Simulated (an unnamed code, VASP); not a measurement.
# Cross-check of TlBr between VASP and the unnamed code

One calculation is typed for both programs; each brings its own data sets and cutoff. How far apart do they land? The cell is taken from a series of VASP runs on this material, whose earlier steps may have relaxed, scaled or displaced it; both programs get it as it stands.

Calculated with the unnamed code; plane waves, with VASP 6.6.1 beside it; relaxation of cell and atoms at LDA.

**1. Starting point**

It takes space group Pm-3m (No. 221, cubic). The conventional cell has a = 3.843 Å, b = 3.843 Å, c = 3.843 Å, α = 90.00°, β = 90.00°, γ = 90.00°. Nearest to Tl lie 8 Br at 3.33 Å. Br has 8 Tl at 3.33 Å nearest. Farther neighbours and most contacts between anions are not listed.

Coordinates:

```xyz
2
Lattice="3.8433 0.0000 0.0000 0.0000 3.8433 0.0000 0.0000 0.0000 3.8433" Properties=species:S:1:pos:R:3 pbc="T T T"
Tl    0.0000    0.0000    0.0000
Br    1.9217    1.9217    1.9217
```

**2. VASP: relaxation of cell and atoms, LDA**

The relaxed volume is the usual yardstick between codes: its relative difference is about their pressure difference at one cell divided by the bulk modulus.

Lines of VASP's logs that name or quote its potential files are left out.

The input, INCAR:

```
SYSTEM = TlBr
PREC = Accurate
ENCUT = 450
EDIFF = 1E-06
NELM = 100
ISMEAR = 0
SIGMA = 0.03
LREAL = .FALSE.
ALGO = Normal
GGA = CA
NBANDS = 16
LORBIT = 11
LWAVE = .FALSE.
LCHARG = .FALSE.
KPAR = 4
IBRION = 2
NSW = 50
ISIF = 3
EDIFFG = -0.006
```

The input, POSCAR:

```
TlBr
1.0
    3.8433111417      0.0000000000      0.0000000000
    0.0000000000      3.8433111417      0.0000000000
    0.0000000000      0.0000000000      3.8433111417
Tl Br
1 1
Direct
    0.0000000000      0.0000000000      0.0000000000
    0.5000000000      0.5000000000      0.5000000000
```

The input, KPOINTS:

```
Automatic mesh
0
Gamma
6 6 6
0 0 0
```

Potentials, in the order of the species: Tl_d and Br (LDA family, release 64).

The run is started by

```sh
> mpirun -np 4 vasp_std
```

Numbers of over 12 decimals in the logs are rounded to 6 here.

The program printed:

```text
[banner, memory and clock lines left out]
running    4 mpi-ranks, on    1 nodes
 distrk:  each k-point on    1 cores,    4 groups
 distr:  one band on    1 cores,    1 groups

 POSCAR found type information on POSCAR TlBr
 POSCAR found :  2 types and       2 ions
 LDA part: xc-table for (Slater(with rela. corr.)+CA(PZ))
 , standard interpolation
 POSCAR, INCAR and KPOINTS ok, starting setup
 FFT: planning ... GRIDC
 FFT: planning ... GRID_SOFT
 FFT: planning ... GRID
 WAVECAR not read
 entering main loop
       N       E                     dE             d eps       ncg     rms          rms(c)
DAV:   1     0.849206926347E+02    0.84921E+02   -0.91779E+03   680   0.970E+02
DAV:   2    -0.421416597404E+01   -0.89135E+02   -0.86824E+02   880   0.215E+02
DAV:   3    -0.673237745960E+01   -0.25182E+01   -0.25157E+01   752   0.334E+01
DAV:   4    -0.674530112000E+01   -0.12924E-01   -0.12923E-01   864   0.281E+00
DAV:   5    -0.674544319456E+01   -0.14207E-03   -0.14207E-03   800   0.267E-01    0.353E+00
DAV:   6    -0.657619521761E+01    0.16925E+00   -0.27513E-01   696   0.295E+00    0.218E+00
DAV:   7    -0.655780952357E+01    0.18386E-01   -0.75378E-02   728   0.135E+00    0.102E+00
DAV:   8    -0.655599603564E+01    0.18135E-02   -0.10374E-02   712   0.657E-01    0.154E-01
DAV:   9    -0.655578150692E+01    0.21453E-03   -0.78778E-04   784   0.171E-01    0.519E-02
DAV:  10    -0.655579792261E+01   -0.16416E-04   -0.78316E-05   712   0.503E-02    0.929E-03
DAV:  11    -0.655579719243E+01    0.73018E-06   -0.72306E-06   776   0.182E-02
   1 F= -.65557972E+01 E0= -.65557972E+01  d E =-.655580E+01
 curvature:   0.00 expect dE= 0.000E+00 dE for cont linesearch  0.000E+00
 trial: gam= 0.00000 g(F)=  0.000E+00 g(S)=  0.111E-05 ort = 0.000E+00 (trialstep = 0.100E+01)
 search vector abs. value=  0.111E-05
 reached required accuracy - stopping structural energy minimisation
```

OUTCAR, selected parts (step 2):

```text
ion  position               nearest neighbor table
   1  0.000  0.000  0.000-   2 3.33   2 3.33   2 3.33   2 3.33   2 3.33   2 3.33   2 3.33   2 3.33

  LATTYP: Found a simple cubic cell.
 ALAT       =     3.8433111417

 Subroutine GETGRP returns: Found 48 space group operations
 (whereof 48 operations were pure point group operations)

The static configuration has the point symmetry O_h .

 Found     20 irreducible k-points:

   k-points           NKPTS =     20   k-points in BZ     NKDIM =     20   number of bands    NBANDS=     16

   dimension x,y,z NGX =    28 NGY =   28 NGZ =   28
   dimension x,y,z NGXF=    56 NGYF=   56 NGZF=   56

   ENCUT  =  450.0 eV  33.07 Ry    5.75 a.u.   6.65  6.65  6.65*2*pi/ulx,y,z

   NELECT =      20.0000    total number of electrons

 k-points in reciprocal lattice and weights: Automatic mesh
   0.00000000  0.00000000  0.00000000       0.005
   0.16666667  0.00000000  0.00000000       0.028
   0.33333333  0.00000000  0.00000000       0.028
   0.50000000  0.00000000  0.00000000       0.014
   0.16666667  0.16666667  0.00000000       0.056
   0.33333333  0.16666667  0.00000000       0.111
   0.50000000  0.16666667  0.00000000       0.056
   0.33333333  0.33333333  0.00000000       0.056
   0.50000000  0.33333333  0.00000000       0.056
[...]
0.50000000  0.50000000  0.33333333       0.028
   0.50000000  0.50000000  0.50000000       0.005

 average (electrostatic) potential at core
       1 -84.9842       2 -67.3147

 E-fermi :   3.5993

 k-point     1 :       0.0000    0.0000    0.0000
  band No.  band energies     occupation
    ...
      6      -6.6776      2.00000
      7      -1.6098      2.00000
      8       1.6366      2.00000
      9       1.6366      2.00000
     10       1.6366      2.00000
     11       9.9748      0.00000
     12       9.9748      0.00000
     13      10.8755      0.00000
     14      10.8755      0.00000
     15      10.8755      0.00000
    ...

 k-point     2 :       0.1667    0.0000    0.0000
  band No.  band energies     occupation
    ...
      6      -6.6756      2.00000
      7      -1.9655      2.00000
      8       1.7841      2.00000
      9       1.7841      2.00000
     10       1.8782      2.00000
     11       8.5866      0.00000
     12      10.1354      0.00000
     13      10.3793      0.00000
     14      10.3793      0.00000
     15      11.7443      0.00000
    ...

 k-point     3 :       0.3333    0.0000    0.0000
  band No.  band energies     occupation
    ...
      6      -6.6715      2.00000
      7      -2.6062      2.00000
      8       2.1080      2.00000
      9       2.1080      2.00000
     10       2.6070      2.00000
     11       6.2630      0.00000
     12       9.4341      0.00000
     13       9.4341      0.00000
     14      10.5570      0.00000
     15      14.2979      0.00000
    ...

  Total        0.0039231      0.0039231      0.0039231      0.0000000      0.0000000     -0.0000000
  in kB        0.1107186      0.1107186      0.1107186      0.0000000      0.0000000     -0.0000000
  external PRESSURE =       0.1107186 kB  Pullay stress =       0.0000000 kB

  energy-cutoff  :      450.00
  volume of cell :       56.77
      direct lattice vectors                 reciprocal lattice vectors
     3.843311142  0.000000000  0.000000000     0.260192309  0.000000000  0.000000000
     0.000000000  3.843311142  0.000000000     0.000000000  0.260192309  0.000000000
     0.000000000  0.000000000  3.843311142     0.000000000  0.000000000  0.260192309

 POSITION                                       TOTAL-FORCE (eV/Angst)
 -----------------------------------------------------------------------------------
      0.00000      0.00000      0.00000         0.000000      0.000000      0.000000
      1.92166      1.92166      1.92166         0.000000      0.000000      0.000000
 -----------------------------------------------------------------------------------
    total drift:                               -0.000000      0.000000      0.000000

  FREE ENERGIE OF THE ION-ELECTRON SYSTEM (eV)
  ---------------------------------------------------
  free  energy   TOTEN  =        -6.5557971924 eV

  energy  without entropy=       -6.5557971924  energy(sigma->0) =       -6.55579719

 reached required accuracy - stopping structural energy minimisation

 total charge
# of ion       s       p       d       tot
------------------------------------------
    1        1.302   0.167   9.658  11.127
    2        1.619   3.210   0.011   4.840
--------------------------------------------------
tot          2.921   3.377   9.669  15.967

[... 3 further parts left out ...]
```

**3. The unnamed code: relaxation of cell and atoms, LDA**

The unnamed code runs on its default PAW (the set named soft_2) files.

The same cell, functional (in two slightly different forms), mesh and smearing now go to the unnamed code, which takes its cutoff from its data sets.

The input, input.yaml:

```yaml
crystal:
  lattice:
    - [3.8433111417, 0.0, 0.0]
    - [0.0, 3.8433111417, 0.0]
    - [0.0, 0.0, 3.8433111417]
  atoms:
    - { symbol: Tl, position: [0.0, 0.0, 0.0] }
    - { symbol: Br, position: [0.5, 0.5, 0.5] }
hamiltonian:
  xc: lda
  pseudopotentials: { kind: paw }
kpoints:
  mp_grid: { grid: [6, 6, 6] }
scf:
  occupations: { method: gaussian, width: 0.03 }
relax:
  f_tol: 0.01
  max_steps: 60
  cell: { stress_tol: 0.05 }
output:
  forces: true
  stress: true
```

The run is started by

```sh
> dft run input.yaml --threads 4 --pin off --max-ram 9216MiB --backend cpu --events-out ev --progress --plain --runs-dir out
```

The program printed:

```text
Engine: dft, aarch64-unknown-linux-gnu
Pseudopotentials: kind: paw
Pseudopotential: Tl, paw, valence charge 13, recommended cutoff 420 eV (normal), Tl.paw
Pseudopotential: Br, paw, valence charge 7, recommended cutoff 420 eV (normal), Br.paw
Functional definition: SPW92
  exchange = slater_x
  correlation = pw_c
Crystal: 2 atoms, lattice volume = 56.770 Å³
Basis set: ecut = 420 eV, 1141 PW (Γ)
Bands: 14, of which v1, the nominal top of the filled ones, is band 10 counted from 1 (9 counted from 0)
Symmetry: 48 space group operations
Space group: Pm-3m (ITA 221), of the structure as read, at distance tolerance 3.8e-5 Å
k-points: 20 of 216
Non-local potential: Tl, projectors of the file, l = 0: 2, l = 1: 2, l = 2: 2, l = 3: 1
Non-local potential: Br, projectors of the file, l = 0: 2, l = 1: 2, l = 2: 2
PAW form: soft (Blöchl's): semilocal exchange-correlation on the pseudo side does not see the compensation charge
PAW frozen core: Tl, regenerated for the run's functional, and the local potential with it (the file was generated under x = pbe(κ = 0.804, μ = 0.219515), c = pbe(β = 0.066725))
PAW frozen core: Br, regenerated for the run's functional, and the local potential with it (the file was generated under x = pbe(κ = 0.804, μ = 0.219515), c = pbe(β = 0.066725))
PAW one-centre angular grid: Tl, 590 points (default); XC on 64 Gauss nodes
PAW one-centre angular grid: Br, 110 points (default); XC on 64 Gauss nodes
Initial density: superposition of atomic densities (neutral atoms: chi_scale 0, normalization atom), corrected by the library's trained network
Initial wavefunctions: pseudopotential atomic-orbital guess
Functional: x = slater, c = lda
SCF iter   1: F=—  HF=-13841.930939 eV  |F-HF|=—  |Δ(HF+E_count)|=         —  Δρ=4.64e-3  dr2=1.18e-2  ethr=1.77e-3  ⟨swp⟩=6.4  Hψ=1620  notcnv=0
preconditioner: auto → none  [insulator: Δε(μ)=1.325 eV  Ē_g=13.128 eV  σ=0.030 eV  W_gap=1.00  n_scr=6 (ndim 8)  ℏωp=22.0 eV  f_vac=0.000  D(μ)=0.00/eV (n_scr^D=0)  ε∞_Penn≈3.8]
SCF iter   2: F=—  HF=-13841.925434 eV  |F-HF|=—  |Δ(HF+E_count)|=   5.50e-3  Δρ=1.79e-3  dr2=9.54e-4  ethr=5.90e-5  ⟨swp⟩=2.0  Hψ=716  notcnv=0
SCF iter   3: F=—  HF=-13841.925156 eV  |F-HF|=—  |Δ(HF+E_count)|=   2.78e-4  Δρ=5.49e-4  dr2=1.11e-4  ethr=4.77e-6  ⟨swp⟩=2.0  Hψ=480  notcnv=0
SCF iter   4: F=—  HF=-13841.925133 eV  |F-HF|=—  |Δ(HF+E_count)|=   2.29e-5  Δρ=8.29e-5  dr2=6.53e-6  ethr=5.57e-7  ⟨swp⟩=1.8  Hψ=312  notcnv=0
SCF iter   5: F=—  HF=-13841.925133 eV  |F-HF|=—  |Δ(HF+E_count)|=   1.79e-9  Δρ=2.72e-5  dr2=2.24e-7  ethr=3.27e-8  ⟨swp⟩=2.2  Hψ=477  notcnv=0
SCF iter   6: F=-13841.925133 eV  HF=-13841.925133 eV  |F-HF|=1.35e-8  |Δ(HF+E_count)|=   4.24e-8  Δρ=5.49e-6  dr2=1.69e-8  ethr=5.00e-10  ⟨swp⟩=5.0  Hψ=1081  notcnv=0
SCF 1 converged in 6 iterations: F = -13841.925133 eV  dr2 = 1.69e-8
  greatest PAW one-centre occupation: 0.966 electrons in one spin orbital (limit 2), on the Tl atom at site 0 (counted from 0), in its partial waves of l = 2
relax step   1: F+E_penalty+E_count = -13841.92513301 eV  Δ(F+E_penalty+E_count) = +0.000e0 eV  max|allowed force component| = 1.972e-30 eV/Å  Δτ_max = 0.0000 Å  P = -0.081 GPa  Ω = 56.770 Å³  (6 SCF iters, dr2 threshold 1.00e-7 eV, accepted)
[...]
relax step   2: F+E_penalty+E_count = -13841.92518680 eV  Δ(F+E_penalty+E_count) = -5.379e-5 eV  max|allowed force component| = 1.183e-30 eV/Å  Δτ_max = 0.0000 Å  P = -0.017 GPa  Ω = 56.660 Å³  energy of the carried Pulay correction = +2.054e-5 eV  (4 SCF iters, dr2 threshold 1.64e-8 eV, accepted)
[...]
relax step   3: F+E_penalty+E_count = -13841.92517195 eV  Δ(F+E_penalty+E_count) = +1.486e-5 eV  max|allowed force component| = 1.446e-30 eV/Å  Δτ_max = 0.0000 Å  P = -0.016 GPa  Ω = 56.660 Å³  stress off target by 1.65e-2 GPa  SCF on the basis re-selected at this cell (its energy is not comparable with the rows above)  (4 SCF iters)
basis re-selected at this cell: Δ(F+E_penalty+E_count) = +1.486e-5 eV, ΔP = +0.000 GPa vs the last step (what re-selecting the basis moved, of the pressure what is left beyond the Pulay correction that the steps carried, after the strain that the cell walked since its last selection, with what the two solves' SCF thresholds leave and, on support functions, any second-order correction that the steps lacked; it is no m [...]
SCF converged after 4 iterations
Free energy (F): -13841.925172 eV
Harris-Foulkes:  -13841.925172 eV  (|F-HF|=9.09e-12)
Internal energy: -13841.925172 eV  (E = F + TS)
E sigma→0 (E₀):  -13841.925172 eV
Fermi energy:    7.030071 eV
--- Per-component energies (eV) ---
  E_band       = -24.545777
  E_kinetic    = 465.972625
  E_local      = -1150.339051  (includes V_loc(G=0)·N_el)
  E_nonlocal   = 393.858283
  E_hartree    = 399.131592
  E_xc         = -490.798487
  E_vxc        = -248.549693  (∫ρ·V_xc dr)
  E_paw        = -12026.759080  (= ΣΔE_a)
  E_vpaw       = -283.751293  (= ΣTr[D̂ρ^β])
  E_aug_tail   = 0.000032  (compensation charges beyond the density's cutoff)
  E_ewald      = -1433.056036
  E_core_change = 0.064950  (= ΣΔE_core)
  E_smearing   = -0.000000  (= −TS)
  E_closure    = 0.000000  (closes the sum)
  Σ components = -13841.925172   (vs F -13841.925172, Δ=0.00e0)
--- Forces (eV/Å), atoms counted from 1 ---
  atom   1  Tl    -0.00000000    -0.00000000    -0.00000000
  atom   2  Br    -0.00000000     0.00000000    -0.00000000
  max |Σ_I F_I| component: 2.24e-30 eV/Å
--- Stress (GPa, compression-positive) ---
       -0.016473       0.000000      -0.000000
        0.000000      -0.016473      -0.000000
       -0.000000      -0.000000      -0.016473
  P = ⅓ Tr σ = -0.0165 GPa (-0.165 kbar)
--- Relaxed structure (2 steps of the walk, 2 accepted, 1 SCFs on fresh bases) ---
  F+E_penalty+E_count = -13841.92517195 eV   max|allowed force component| = 1.446e-30 eV/Å   (the final SCF, on the basis selected at the relaxed cell)
  cell:  # Å, volume = 56.6604 Å³
    - [3.840843, 0, 0]
    - [0, 3.840843, 0.0]
    - [0, 0.0, 3.840843]
  atoms:
    - { symbol: Tl, position: [0, 0, 0.0] }
    - { symbol: Br, position: [0.5, 0.5, 0.5] }
```

It took 0.96 s on 4 threads of Arm Neoverse V1, shared host; peak memory 0.3 GiB; 2.9 s of CPU time.

**4. Comparison**

Known differences besides the potentials themselves: the two LDA forms differ slightly; both relaxations stop at a tolerance, which leaves soft axes loose, and VASP keeps its plane-wave basis; the cutoff is 420 eV in the unnamed code and 450 eV in VASP; VASP's log shows a relativistic correction to its local exchange, the unnamed code's none; the unnamed code adds a Pulay correction to the stress that steers its cell, VASP none. Total energies have different zeros and are not compared.

The two programs side by side:

| quantity | unnamed code | VASP | difference |
| --- | --- | --- | --- |
| volume (Å³) | 56.66 | 56.77 | -0.19 % |
| edge a after relaxation, in the typed setting (Å) | 3.841 | 3.843 | -0.07 % |

The walks stopped with -0.02 GPa left in the unnamed code and 0.01 GPa in VASP; each walk ends within a tolerance, so the volume difference is uncertain by about these residues over the bulk modulus, most in soft cells.

**5. What came out**

```
difference in volume (relaxation of cell and atoms, LDA) : -0.19 %
```

The difference in volume is -0.19 % (relaxation of cell and atoms, LDA), within the 1.2 % picked in this series as the mark of a large difference, as far as the stopping tolerances let one tell. How closely two codes agree says nothing of how well the functional describes the real material.

[Lines on the potential files, build, host, timing and source positions are cut from VASP's logs without a mark.]

[Logs are printed without paths, hosts, clocks, repeated set-up lines and the standing remarks that a program may print on its own settings, such as how far it seeks lower states.]

[Hosts, paths, dates, database ids (printed as entryN), source tags and the programs' standing remarks are cut or masked in the printed files.]
